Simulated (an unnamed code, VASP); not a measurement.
One calculation of In4Si4TeO13 (a cell with a defect), two programs

```
In Si Te O
1.0
     0.00000    4.70650    4.70650
     4.70650    0.00000    4.70650
     4.70650    4.70650    0.00000
In Si Te O
4 4 1 13
Direct
  0.62500 0.62500 0.62500
  0.12500 0.62500 0.62500
  0.62500 0.62500 0.12500
  0.62500 0.12500 0.62500
  0.12500 0.12500 0.12500
  0.62500 0.12500 0.12500
  0.12500 0.12500 0.62500
  0.12500 0.62500 0.12500
  0.75000 0.75000 0.75000
  0.50000 0.50000 0.50000
  0.44780 0.05220 0.05220
  0.80220 0.19780 0.80220
  0.05220 0.44780 0.44780
  0.19780 0.80220 0.19780
  0.05220 0.44780 0.05220
  0.80220 0.80220 0.19780
  0.44780 0.05220 0.44780
  0.19780 0.19780 0.80220
  0.80220 0.19780 0.19780
  0.05220 0.05220 0.44780
  0.19780 0.80220 0.80220
  0.44780 0.44780 0.05220
```

Alike in both runs: task electric field gradients; functional PBE; k mesh 4 × 4 × 4; occupations fermi-dirac, width 0.01 eV; no spin polarisation.

|  | VASP | unnamed code |
| --- | --- | --- |
| version | VASP 6.6.1 | unnamed code |
| potentials or method | VASP PAW PBE potentials, release 64 (In_d, Si, Te, O) | plane-wave PAW, scalar-relativistic |
| plane-wave cutoff (eV) | 520 | 420 |
| valence electrons in the cell | 152 | 162 |

```tsv
	VASP	unnamed code	unnamed code less VASP
gap on the k mesh at the Fermi level (eV)	3.10	3.05	-0.053
rms of the force components (eV/Å)	4.622	4.676	+0.0535
Vzz of the field gradient on the site that differs most (V/Å²)	-424.2	-317.9	+106.28
```

Atom by atom the forces differ by 0.055 eV/Å (rms over components). The functional is the same, so the differences come from potentials, cutoffs and numerics. The two sets of potentials don't hold the same shells in valence. The unnamed code warned: «gradients_without_spin_orbit».

Caveats: spin-orbit coupling is left out, which moves the levels of the heavy elements.

How long it took:

- unnamed code: 16 s of wall time on 1 thread of an Intel Xeon 6975P-C (Granite Rapids), started by `dft run input.yaml --threads 1 --pin off --max-ram 2560MiB --backend cpu --events-out ev --progress --plain --runs-dir out`.

Each run was timed once on a shared host, so it is rough. A run may also have computed things that aren't shown. The unnamed code was a development build.
